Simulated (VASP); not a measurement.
# Ba2LuCu3O6 (P4/mmm) in VASP: reference runs

Aim: a first look at Ba2LuCu3O6 with PBE, on the cell as given and on a disturbed one.

Program: VASP 6.6.1. These are calculated values, not measurements. Logs are shortened: lines on timing, memory, paths and dates and some standing lists are left out, and cuts for length are marked.

## 1. Starting point

Symmetry: P4/mmm, No. 123, tetragonal system. The conventional cell has a = 3.840 Å, b = 3.840 Å, c = 11.841 Å, α = 90.00°, β = 90.00°, γ = 90.00°. Lu (site symmetry 4/mmm) has 8 O at 2.38 Å as nearest neighbours. Around Ba (site symmetry 4mm) lie 8 O at 2.76 to 2.92 Å. Around Cu (site symmetry 4/mmm) lie 2 O at 1.80 Å. Cu (site symmetry 4mm) is surrounded by 4 O at 1.93 Å. O (site symmetry 2mm) is surrounded by 2 Cu at 1.93 Å. O (site symmetry 4mm) is surrounded by 1 Cu at 1.80 Å.

## 2. Single point, PBE

File INCAR:

```
ALGO = Normal
EDIFF = 1E-7
ENCUT = 520
GGA = PE
ISIF = 2
ISMEAR = -1
LASPH = True
LCHARG = False
LREAL = False
LWAVE = False
NBANDS = 69
NELM = 60
PREC = Accurate
SIGMA = 0.05
```

File KPOINTS:

```
k-points
0
Gamma
  7 7 3
```

File POSCAR:

```
Ba2LuCu3O6
1.0
    3.8399000000      0.0000000000      0.0000000000
    0.0000000000      3.8399000000      0.0000000000
    0.0000000000      0.0000000000     11.8410000000
Lu Ba Cu O
1 2 3 6
Direct
    0.5000000000      0.5000000000      0.5000000000
    0.5000000000      0.5000000000      0.8043000000
    0.5000000000      0.5000000000      0.1957000000
    0.0000000000      0.0000000000      0.0000000000
    0.0000000000      0.0000000000      0.6364000000
    0.0000000000      0.0000000000      0.3636000000
    0.5000000000      0.0000000000      0.6184000000
    0.0000000000      0.5000000000      0.6184000000
    0.5000000000      0.0000000000      0.3816000000
    0.0000000000      0.5000000000      0.3816000000
    0.0000000000      0.0000000000      0.8479000000
    0.0000000000      0.0000000000      0.1521000000
```

Potentials or basis: VASP PAW PBE potentials, release 64 (Lu, Ba_sv, Cu, O).

Started as:

```sh
$ cat potpaw_PBE.64/Lu/POTCAR potpaw_PBE.64/Ba_sv/POTCAR potpaw_PBE.64/Cu/POTCAR potpaw_PBE.64/O/POTCAR > POTCAR
$ mpirun -np 1 vasp_std > vasp.out
```

OUTCAR:

```text
EDIFF = 1E-7
   ENCUT = 520
   GGA = PE
   ISIF = 2
   ISMEAR = -1
   LASPH = True
   LREAL = False
   NELM = 60
   PREC = Accurate

 ion  position               nearest neighbor table
   1  0.500  0.500  0.500-   7 2.38   8 2.38   9 2.38  10 2.38   7 2.38   9 2.38   8 2.38  10 2.38
                             5 3.16   6 3.16   5 3.16   6 3.16   5 3.16   6 3.16   5 3.16   6 3.16
   2  0.500  0.500  0.804-  11 2.76  11 2.76  11 2.76  11 2.76   8 2.92   8 2.92   7 2.92   7 2.92
                             5 3.37   5 3.37   5 3.37   5 3.37   4 3.57   4 3.57   4 3.57   4 3.57
   3  0.500  0.500  0.196-  12 2.76  12 2.76  12 2.76  12 2.76  10 2.92  10 2.92   9 2.92   9 2.92
                             6 3.37   6 3.37   6 3.37   6 3.37   4 3.57   4 3.57   4 3.57   4 3.57
   4  0.000  0.000  0.000-  11 1.80  12 1.80   2 3.57   3 3.57   2 3.57   3 3.57   2 3.57   3 3.57
                             2 3.57   3 3.57
   5  0.000  0.000  0.636-   7 1.93   8 1.93   8 1.93   7 1.93   1 3.16   1 3.16   1 3.16   1 3.16
                             2 3.37   2 3.37   2 3.37   2 3.37
   6  0.000  0.000  0.364-   9 1.93  10 1.93  10 1.93   9 1.93   1 3.16   1 3.16   1 3.16   1 3.16
                             3 3.37   3 3.37   3 3.37   3 3.37
   7  0.500  0.000  0.618-   5 1.93   5 1.93   1 2.38   1 2.38   2 2.92   2 2.92
   8  0.000  0.500  0.618-   5 1.93   5 1.93   1 2.38   1 2.38   2 2.92   2 2.92
   9  0.500  0.000  0.382-   6 1.93   6 1.93   1 2.38   1 2.38   3 2.92   3 2.92
  10  0.000  0.500  0.382-   6 1.93   6 1.93   1 2.38   1 2.38   3 2.92   3 2.92
  11  0.000  0.000  0.848-   4 1.80   2 2.76   2 2.76   2 2.76   2 2.76
  12  0.000  0.000  0.152-   4 1.80   3 2.76   3 2.76   3 2.76   3 2.76

  LATTYP: Found a simple tetragonal cell.
 ALAT       =     3.8399000000
 C/A-ratio  =     3.0836740540

  Lattice vectors:

 A1 = (   3.8399000000,   0.0000000000,   0.0000000000)
 A2 = (   0.0000000000,   3.8399000000,   0.0000000000)
 A3 = (   0.0000000000,   0.0000000000,  11.8410000000)

Analysis of symmetry for initial positions (statically):
=====================================================================
 Subroutine PRICEL returns:
 Original cell was already a primitive cell.

 Routine SETGRP: Setting up the symmetry group for a
 simple tetragonal supercell.

 Subroutine GETGRP returns: Found 16 space group operations
 (whereof 16 operations were pure point group operations)
 out of a pool of 16 trial point group operations.

The static configuration has the point symmetry D_4h.

Analysis of symmetry for dynamics (positions and initial velocities):
=====================================================================
 Subroutine PRICEL returns:
 Original cell was already a primitive cell.

 Routine SETGRP: Setting up the symmetry group for a
 simple tetragonal supercell.

 Subroutine GETGRP returns: Found 16 space group operations
 (whereof 16 operations were pure point group operations)
 out of a pool of 16 trial point group operations.

The dynamic configuration has the point symmetry D_4h.

 Subroutine INISYM returns: Found 16 space group operations
 (whereof 16 operations are pure point group operations),
 and found     1 'primitive' translations

----------------------------------------------------------------------------------------

                                     Primitive cell

  volume of cell :     174.5936

  direct lattice vectors                    reciprocal lattice vectors
     3.839900000  0.000000000  0.000000000     0.260423449  0.000000000  0.000000000
     0.000000000  3.839900000  0.000000000     0.000000000  0.260423449  0.000000000
     0.000000000  0.000000000 11.841000000     0.000000000  0.000000000  0.084452327

  length of vectors
     3.839900000  3.839900000 11.841000000     0.260423449  0.260423449  0.084452327

  position of ions in fractional coordinates (direct lattice)
     0.500000000  0.500000000  0.500000000
     0.500000000  0.500000000  0.804300000
     0.500000000  0.500000000  0.195700000
     0.000000000  0.000000000  0.000000000
     0.000000000  0.000000000  0.636400000
     0.000000000  0.000000000  0.363600000
     0.500000000  0.000000000  0.618400000
     0.000000000  0.500000000  0.618400000
     0.500000000  0.000000000  0.381600000
     0.000000000  0.500000000  0.381600000
     0.000000000  0.000000000  0.847900000
[... 28 lines left out ...]
     0.037203350  0.000000000  0.000000000     0.142857143  0.000000000  0.000000000
     0.000000000  0.037203350  0.000000000     0.000000000  0.142857143  0.000000000
     0.000000000  0.000000000  0.028150776     0.000000000  0.000000000  0.333333333

  Length of vectors
     0.037203350  0.037203350  0.028150776

  Shift w.r.t. Gamma in fractional coordinates (k-lattice)
     0.000000000  0.000000000  0.000000000

 Subroutine IBZKPT returns following result:
 ===========================================

 Found     20 irreducible k-points:

 Following reciprocal coordinates:
            Coordinates               Weight
  0.000000  0.000000  0.000000      1.000000
  0.142857  0.000000  0.000000      4.000000
  0.285714  0.000000  0.000000      4.000000
  0.428571  0.000000  0.000000      4.000000
  0.142857  0.142857  0.000000      4.000000
  0.285714  0.142857  0.000000      8.000000
[... 12 lines left out ...]
  0.428571  0.285714  0.333333     16.000000
  0.428571  0.428571  0.333333      8.000000
   k-points           NKPTS =     20   k-points in BZ     NKDIM =     20   number of bands    NBANDS=     69
   number of dos      NEDOS =    301   number of ions     NIONS =     12
   total plane-waves  NPLWV =  81000
   dimension x,y,z NGX =    30 NGY =   30 NGZ =   90
   dimension x,y,z NGXF=    60 NGYF=   60 NGZF=  180
   ions per type =               1   2   3   6
   NGX,Y,Z   is equivalent  to a cutoff of  12.99, 12.99, 12.64 a.u.
   NGXF,Y,Z  is equivalent  to a cutoff of  25.98, 25.98, 25.27 a.u.
 SYSTEM =  unknown system
   PREC   = accura    normal or accurate (medium, high low for compatibility)
   ISTART =      0    job   : 0-new  1-cont  2-samecut
   ICHARG =      2    charge: 1-file 2-atom 10-const
   ISPIN  =      1    spin polarized calculation?
   LNONCOLLINEAR =      F non collinear calculations
   LSORBIT =      F    spin-orbit coupling
   LASPH  =      T    aspherical Exc in radial PAW
   ENCUT  =  520.0 eV  38.22 Ry    6.18 a.u.   7.14  7.14 22.02*2*pi/ulx,y,z
   NELM   =     60;   NELMIN=  2; NELMDL= -5     # of ELM steps
   EDIFF  = 0.1E-06   stopping-criterion for ELM
   LREAL  =      F    real-space projection
   EDIFFG = 0.1E-05   stopping-criterion for IOM
   NSW    =      0    number of steps for IOM
   IBRION =     -1    ionic relax: 0-MD 1-quasi-New 2-CG
   NFREE  =      0    steps in history (QN), initial steepest desc. (CG)
   ISIF   =      2    stress and relaxation
   ISYM   =      2    0-nonsym 1-usesym 2-fastsym
   POTIM  = 0.5000    time-step for ionic-motion
   TEBEG  =    0.0;   TEEND  =   0.0 temperature during run
   PSTRESS=    0.0 pullay stress
   NELECT =     114.0000    total number of electrons
   NUPDOWN=      -1.0000    fix difference up-down
   EMIN   =  10.00;   EMAX   =-10.00  energy-range for DOS
   EFERMI =   0.00;   METHOD = LEGACY
   ISMEAR =    -1;   SIGMA  =   0.05  broadening in eV -4-tet -1-fermi 0-gaus
   EFERMI_NEDOS =   21; number of points for ismear=-14 and -15
   IALGO  =     38    algorithm
   IMIX   =      4    mixing-type and parameters
     AMIX     =   0.40;   BMIX     =  1.00
     AMIX_MAG =   1.60;   BMIX_MAG =  1.00
  volume/ion in A,a.u.               =      14.55        98.18
  Fermi-wavevector in a.u.,A,eV,Ry     =   1.420257  2.683897 27.444732  2.017131
  Thomas-Fermi vector in A             =   2.541192
   LORBIT       =      0    0 simple, 1 ext, 2 COOP (PROOUT), +10 PAW based schemes
   GGA     = PE    functional components
   LHFCALC =     F    Hartree Fock is set to
   AEXX    =    0.0000 exact exchange contribution
   IVDW    =     0    specifies the selected vdW correction
   LEPSILON=     F    determine dielectric tensor
   LRPA    =     F    only Hartree local field effects (RPA)
 non-spin polarized calculation
  energy-cutoff  :      520.00
  volume of cell :      174.59
 maximum number of plane-waves:      4722
 NGX is ok and might be reduce to    30
   NGX = 15   NGY = 15   NGZ = 45

 number of electron     113.9999989 magnetization

 Free energy of the ion-electron system (eV)
  ---------------------------------------------------
  ext. energy  EPLUGINS =         0.00000000
  ---------------------------------------------------
  free energy    TOTEN  =       -71.49309682 eV

  energy without entropy =      -71.46308275  energy(sigma->0) =      -71.47808978

 E-fermi :   3.6027     XC(G=0): -10.7890

 val. band max:        3.5398427277   @ k =   0.4286   0.1429   0.3333
 cond. band min:       3.6535588196   @ k =   0.2857   0.1429   0.3333
 fundamental gap:      0.1137160919
 Fermi energy:         3.6026572721

 k-point     1 :       0.0000    0.0000    0.0000
  band No.  band energies     occupation
      1     -51.2917      2.00000
      2     -22.8603      2.00000
      3     -22.8548      2.00000
      4     -22.1763      2.00000
      5     -21.9912      2.00000
      6     -21.9912      2.00000
[... 1429 lines left out ...]
     68      10.2742      0.00000
     69      10.3234      0.00000

------------------------ aborting loop because EDIFF is reached ----------------------------------------

  FORCE on cell =-STRESS in cart. coord.  units (eV):
  Direction    XX          YY          ZZ          XY          YZ          ZX
  --------------------------------------------------------------------------------------
  -------------------------------------------------------------------------------------
  Total        4.3650157      4.3650157      4.3821924      0.0000000      0.0000000     -0.0000000
  in kB       40.0560557     40.0560557     40.2136797      0.0000000      0.0000000     -0.0000000
  external PRESSURE =      40.1085970 kB  Pullay stress =       0.0000000 kB

 VOLUME and BASIS-vectors are now :
 -----------------------------------------------------------------------------
  energy-cutoff  :      520.00
  volume of cell :      174.59
      direct lattice vectors                 reciprocal lattice vectors
     3.839900000  0.000000000  0.000000000     0.260423449  0.000000000  0.000000000
     0.000000000  3.839900000  0.000000000     0.000000000  0.260423449  0.000000000
     0.000000000  0.000000000 11.841000000     0.000000000  0.000000000  0.084452327

 POSITION                                       TOTAL-FORCE (eV/Angst)
 -----------------------------------------------------------------------------------
      1.91995      1.91995      5.92050         0.000000      0.000000      0.000000
      1.91995      1.91995      9.52372        -0.000000     -0.000000      0.081157
      1.91995      1.91995      2.31728         0.000000     -0.000000     -0.081157
      0.00000      0.00000      0.00000         0.000000      0.000000      0.000000
      0.00000      0.00000      7.53561         0.000000      0.000000     -0.108542
      0.00000      0.00000      4.30539         0.000000      0.000000      0.108542
      1.91995      0.00000      7.32247         0.000000     -0.000000     -0.012745
      0.00000      1.91995      7.32247         0.000000      0.000000     -0.012745
      1.91995      0.00000      4.51853         0.000000     -0.000000      0.012745
      0.00000      1.91995      4.51853         0.000000      0.000000      0.012745
      0.00000      0.00000     10.03998         0.000000      0.000000     -0.083660
      0.00000      0.00000      1.80102         0.000000      0.000000      0.083660
 -----------------------------------------------------------------------------------
    total drift:                                0.000000      0.000000      0.000000

  FREE ENERGIE OF THE ION-ELECTRON SYSTEM (eV)
  ---------------------------------------------------
  free  energy   TOTEN  =       -71.4930968182 eV

  energy  without entropy=      -71.4630827513  energy(sigma->0) =      -71.47808978
```

Wall time 8.2 min (1 thread of Intel Xeon Platinum 8259CL at 2.50GHz (Skylake/Cascade Lake), shared host); peak memory 0.41 GiB.

Results:

| Property | Result |
| --- | --- |
| Free energy | -71.4931 eV |
| Pressure | 4.0 GPa |
| Largest force | 0.109 eV/Å |
| Band gap on the k mesh | none (metal or under the smearing width) |

Forces in eV/Å, atoms in the order of the input:
```
Lu   0.000  0.000  0.000
Ba   0.000  0.000  0.081
Ba   0.000  0.000 -0.081
Cu   0.000  0.000  0.000
Cu   0.000  0.000 -0.109
Cu   0.000  0.000  0.109
O    0.000  0.000 -0.013
O    0.000  0.000 -0.013
O    0.000  0.000  0.013
O    0.000  0.000  0.013
O    0.000  0.000 -0.084
O    0.000  0.000  0.084
```

Caveat: the run has no spin polarisation; semilocal functionals often make such compounds metallic where correlation or magnetic order opens a gap, which also shifts bond lengths. Spin-orbit coupling is left out, which matters for the levels of Ba, Lu.

[end of part 1 of 2]
